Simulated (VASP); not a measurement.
Crystal: PdPt.

```
CELL_PARAMETERS angstrom
1.38340 0.79871 4.56037
-1.38340 0.79871 4.56037
0.00000 -1.59741 4.56037
ATOMIC_POSITIONS crystal
Pt 0.50000 0.50000 0.50000
Pd 0.00000 0.00000 0.00000
```

The cell comes from a database or a generator and needn't be the stable form of this composition.

```yaml
Program: VASP 6.6.1
Task: relaxation of cell and atoms
Functional: BLYP
Potentials_or_basis: VASP PAW PBE potentials, release 64 (Pt, Pd)
Cutoff: 600 eV
k_mesh: 11 × 11 × 11
Occupations: fermi-dirac, width 0.05 eV
Spin: no spin polarisation
```

At the start: pressure 18.3 GPa; volume 15.12 Å³/atom.

Question: How do energy, volume and symmetry change on relaxing?

Answer: Over 9 steps the energy falls by 70.6 meV/atom and the volume is 16.47 Å³/atom (+8.9 %); space group R-3m (No. 166, to 0.05 Å).

Step by step:
| step | energy change (eV) | largest force (eV/Å) | pressure (GPa) | volume (Å³) |
| --- | --- | --- | --- | --- |
| 1 | 0.0000 | 0.0000 | 18.27 | 30.23 |
| 2 | 0.1961 | 0.0000 | -16.54 | 38.42 |
| 3 | -0.1408 | 0.0000 | -0.70 | 33.08 |
| 4 | -0.1411 | 0.0000 | -0.13 | 32.96 |
| 5 | -0.1411 | 0.0000 | 0.16 | 32.91 |
| 6 | -0.1412 | 0.0000 | 0.18 | 32.91 |
| 7 | -0.1412 | 0.0000 | 0.18 | 32.90 |
| 8 | -0.1412 | 0.0000 | -0.18 | 32.98 |
| 9 | -0.1412 | 0.0000 | -0.02 | 32.94 |

Final structure:
```xyz
2
Lattice="1.4263 0.8235 4.6738 -1.4263 0.8235 4.6738 0.0000 -1.6470 4.6738" Properties=species:S:1:pos:R:3 pbc="T T T"
Pt    0.0000    0.0000    7.0106
Pd    0.0000    0.0000    0.0000
```

Caveat: the PAW data sets were made with another functional, which shifts forces and pressure a little.

Timing: the BLYP cell relaxation behind this (2 atoms in its input) needed 19 min of wall time on one MPI rank of AMD EPYC 7R43 (Zen 3). Command: `mpirun -np 1 vasp_std > vasp.out`. The host was shared with other jobs, which can slow a run.
